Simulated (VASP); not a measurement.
## CaBr$_{2}$ (strained database structure), PBE single-point calculation: VASP's output and the unnamed code's

POSCAR

```
Ca Br
 1.0000000000000000
     6.4487711230000002    0.0000000000000000    0.0000000000000000
     0.0000000000000000    6.4487711230000002    0.0000000000000000
     0.0000000000000000    0.0000000000000000    4.3585333986999997
 Ca  Br
   2   4
Cartesian
 -0.0000000000000000  0.0000000000000000  0.0000000000000000
  3.2243855615000001  3.2243855615000001  2.1792666993499998
  5.1780376109761370  1.2707335120238630  2.1792666993499998
  4.4951190735238633  4.4951190735238633  0.0000000000000000
  1.9536520494761371  1.9536520494761371  0.0000000000000000
  1.2707335120238630  5.1780376109761370  2.1792666993499998
```

VASP ran with the recommended PBE PAW datasets (48 valence electrons in the cell).

From OUTCAR

```
k-points           NKPTS =     24   k-points in BZ     NKDIM =     24   number of bands    NBANDS=     33

   NELECT =      48.0000    total number of electrons

   dimension x,y,z NGX =    48 NGY =   48 NGZ =   32
   dimension x,y,z NGXF=    96 NGYF=   96 NGZF=   64

  energy-cutoff  :      520.00
  volume of cell :      181.26
      direct lattice vectors                 reciprocal lattice vectors
     6.448771123  0.000000000  0.000000000     0.155068304  0.000000000  0.000000000
     0.000000000  6.448771123  0.000000000     0.000000000  0.155068304  0.000000000
     0.000000000  0.000000000  4.358533399     0.000000000  0.000000000  0.229434975

 k-points in reciprocal lattice and weights: KPOINTS created by Atomic Simulation Env
   0.00000000  0.00000000  0.00000000       0.010
   0.25000000  0.00000000  0.00000000       0.042
   0.50000000  0.00000000  0.00000000       0.021
   0.25000000  0.25000000  0.00000000       0.042
   0.50000000  0.25000000  0.00000000       0.042
   0.50000000  0.50000000  0.00000000       0.010
   0.00000000  0.00000000  0.16666667       0.021
   0.25000000  0.00000000  0.16666667       0.083
   ...

 E-fermi :   0.6850

 k-point     1 :       0.0000    0.0000    0.0000
  band No.  band energies     occupation
      1     -38.7172      2.00000
      2     -38.7161      2.00000
      3     -19.8212      2.00000
      4     -19.8212      2.00000
      5     -19.7736      2.00000
      6     -19.7736      2.00000
      7     -19.7605      2.00000
      8     -19.7537      2.00000
      9     -13.3648      2.00000
     10     -12.8911      2.00000
     11     -12.7654      2.00000
     12     -12.7654      2.00000
     13      -3.1073      2.00000
     14      -1.9997      2.00000
     15      -1.9493      2.00000
     16      -1.3767      2.00000
     17      -1.3767      2.00000
     18      -1.3652      2.00000
     19      -1.2793      2.00000
     20      -1.2793      2.00000
     21      -0.3244      2.00000
     22       0.0238      2.00000
     23       0.0238      2.00000
     24       0.2348      2.00000
     25       4.7125      0.00000
     26       4.9422      0.00000
     27       5.5745      0.00000
     28       5.6336      0.00000
     29       5.6336      0.00000
     30       5.7122      0.00000
     31       6.4207      0.00000
     32       6.8850      0.00000
     33       6.8867      0.00000

 k-point     2 :       0.2500    0.0000    0.0000
  band No.  band energies     occupation
      1     -38.7171      2.00000
      2     -38.7162      2.00000
      3     -19.8146      2.00000
      4     -19.8142      2.00000
      5     -19.7810      2.00000
      6     -19.7806      2.00000
      7     -19.7595      2.00000
      8     -19.7547      2.00000
      9     -13.2906      2.00000
     10     -12.9336      2.00000
     11     -12.7982      2.00000
     12     -12.7754      2.00000
     13      -2.8952      2.00000
     14      -2.0895      2.00000
     15      -1.8558      2.00000
     16      -1.4061      2.00000
     17      -1.3123      2.00000
     18      -1.2960      2.00000
     19      -1.2611      2.00000
     20      -1.1055      2.00000
     21      -0.4704      2.00000
     22      -0.4677      2.00000
     23      -0.1044      2.00000
     24       0.0867      2.00000
     25       4.9227      0.00000
     26       5.1512      0.00000
     27       5.7444      0.00000
     28       5.7879      0.00000
     29       5.8094      0.00000
     30       6.1224      0.00000
     31       6.3560      0.00000
     32       6.7824      0.00000
     33       7.0691      0.00000

 k-point     3 :       0.5000    0.0000    0.0000
  band No.  band energies     occupation
      1     -38.7166      2.00000
      2     -38.7166      2.00000
      3     -19.7985      2.00000
      4     -19.7985      2.00000
      5     -19.7972      2.00000
      6     -19.7972      2.00000
      7     -19.7571      2.00000
      8     -19.7571      2.00000
      9     -13.1075      2.00000
     10     -13.1075      2.00000
     11     -12.7969      2.00000
     12     -12.7969      2.00000
     13      -2.4525      2.00000
     14      -2.4525      2.00000
     15      -1.3779      2.00000
     16      -1.3779      2.00000
     17      -1.3256      2.00000
     18      -1.3256      2.00000
     19      -1.1543      2.00000
     20      -1.1543      2.00000
     21      -0.7890      2.00000
     22      -0.7890      2.00000
     23      -0.1717      2.00000
     24      -0.1717      2.00000
     25       5.2135      0.00000
     26       5.2135      0.00000
     27       5.9488      0.00000
     28       5.9488      0.00000
     29       6.0498      0.00000
     30       6.0498      0.00000
     31       7.0187      0.00000
     32       7.0191      0.00000
     33       7.2074      0.00000

 ...

  Total        5.8167343      5.8167343      4.6483599      0.0000000      0.0000000      0.0000000
  in kB       51.4156701     51.4156701     41.0880970      0.0000000      0.0000000      0.0000000
  external PRESSURE =      47.9731458 kB  Pullay stress =       0.0000000 kB

 POSITION                                       TOTAL-FORCE (eV/Angst)
 -----------------------------------------------------------------------------------
      0.00000      0.00000      0.00000         0.000000     -0.000000      0.000000
      3.22439      3.22439      2.17927         0.000000     -0.000000      0.000000
      5.17804      1.27073      2.17927         0.008707     -0.008707      0.000000
      4.49512      4.49512      0.00000        -0.008707     -0.008707      0.000000
      1.95365      1.95365      0.00000         0.008707      0.008707      0.000000
      1.27073      5.17804      2.17927        -0.008707      0.008707      0.000000
 -----------------------------------------------------------------------------------
    total drift:                                0.000000     -0.000000     -0.000000

  FREE ENERGIE OF THE ION-ELECTRON SYSTEM (eV)
  ---------------------------------------------------
  free  energy   TOTEN  =       -22.3337144649 eV

  energy  without entropy=      -22.3337144649  energy(sigma->0) =      -22.33371446
```

Datasets and cutoffs are each program's own. VASP's cell holds 48 valence electrons and the unnamed code's 48. The unnamed code's stress includes a Pulay correction; VASP's doesn't.

**Question.** What does the unnamed code give for the same cell and level of theory?

**Answer.** gap between bands v and c 4.48 eV; least direct gap 4.48 eV; pressure 4.7 GPa.

The unnamed code printed

```
SCF 1 converged in 6 iterations: F = -14778.383659 eV  dr2 = 6.09e-8
  greatest PAW one-centre occupation: 0.995 electrons in one spin orbital (limit 2), on the Ca atom at site 1 (counted from 0), in its partial waves of l = 0
NSCF: frozen V_eff on 6 k-points
SCF converged after 6 iterations
Free energy (F): -14778.383659 eV
Harris-Foulkes:  -14778.383659 eV  (|F-HF|=2.84e-8)
Internal energy: -14778.383659 eV  (E = F + TS)
E sigma→0 (E₀):  -14778.383659 eV
Fermi energy:    5.268372 eV
--- Per-component energies (eV) ---
  E_band       = -392.351478
  E_kinetic    = 1098.350190
  E_local      = -2682.421976  (includes V_loc(G=0)·N_el)
  E_nonlocal   = 409.508816
  E_hartree    = 860.498352
  E_xc         = -1337.859892
  E_vxc        = -763.465014  (∫ρ·V_xc dr)
  E_paw        = -10703.141747  (= ΣΔE_a)
  E_vpaw       = -175.324905  (= ΣTr[D̂ρ^β])
  E_aug_tail   = -0.000015  (compensation charges beyond the density's cutoff)
  E_ewald      = -2423.317386
  E_smearing   = -0.000000  (= −TS)
  E_closure    = -0.000000  (closes the sum)
  Σ components = -14778.383659   (vs F -14778.383659, Δ=0.00e0)
--- Forces (eV/Å), atoms counted from 1 ---
  atom   1  Ca     0.00000000    -0.00000000     0.00000000
  atom   2  Ca     0.00000000     0.00000000     0.00000000
  atom   3  Br     0.00921326    -0.00921326     0.00000000
  atom   4  Br    -0.00921326    -0.00921326     0.00000000
  atom   5  Br     0.00921326     0.00921326     0.00000000
  atom   6  Br    -0.00921326     0.00921326     0.00000000
  max |Σ_I F_I| component: 3.47e-18 eV/Å
--- Stress (GPa, compression-positive) ---
        5.027928       0.000000       0.000000
        0.000000       5.027928       0.000000
        0.000000       0.000000       3.972451
  P = ⅓ Tr σ = 4.6761 GPa (46.761 kbar)
--- Band table (eV; the first three rows and the last of 24) ---
  k-point 0: bands = ["-35.9382", "-35.9371", "-17.0405", "-17.0405", "-16.9933", "-16.9933", "-16.9806", "-16.9739", "-10.5697", "-10.0969", "-9.9727", "-9.9727", "-0.3122", "0.7959", "0.8466", "1.4156", "1.4156", "1.4269", "1.5164", "1.5164", "2.4677", "2.8164", "2.8164", "3.0304", "7.5062", "7.7371", "8.3688", "8.4239", "8.4239"]
  k-point 1: bands = ["-35.9377", "-35.9368", "-17.0342", "-17.0342", "-16.9986", "-16.9931", "-16.9927", "-16.9927", "-10.4955", "-10.0817", "-9.9874", "-9.9874", "-0.1749", "0.8709", "0.9309", "1.2074", "1.2484", "1.2484", "1.7011", "1.7011", "2.0257", "2.6601", "2.6601", "2.8788", "7.8658", "8.2331", "8.3901", "8.3901", "8.4239"]
  k-point 2: bands = ["-35.9367", "-35.9361", "-17.0338", "-17.0310", "-17.0214", "-17.0214", "-16.9915", "-16.9915", "-10.3210", "-10.0767", "-10.0170", "-10.0170", "0.1733", "0.8588", "0.8784", "1.1767", "1.1767", "1.2585", "1.3133", "1.8247", "1.8247", "2.3290", "2.3290", "2.4505", "8.4188", "8.4320", "8.6321", "8.6321", "8.7255"]
  k-point 23: bands = ["-35.9360", "-35.9360", "-17.0503", "-17.0503", "-17.0151", "-17.0151", "-16.9912", "-16.9912", "-10.1273", "-10.1273", "-10.0549", "-10.0549", "0.0713", "0.0713", "0.5772", "0.5772", "1.5111", "1.5111", "1.8470", "1.8470", "2.3718", "2.3718", "2.6378", "2.6378", "8.3939", "8.3939", "8.4871", "8.4871", "8.9487"]
```

Time and hardware: the PBE single point behind this (6 atoms in its input) needed 1.8 min on one MPI rank of Intel Xeon Platinum 8488C. Launch command: `mpirun -np 1 vasp_std`. The host was shared, so the time is rough.
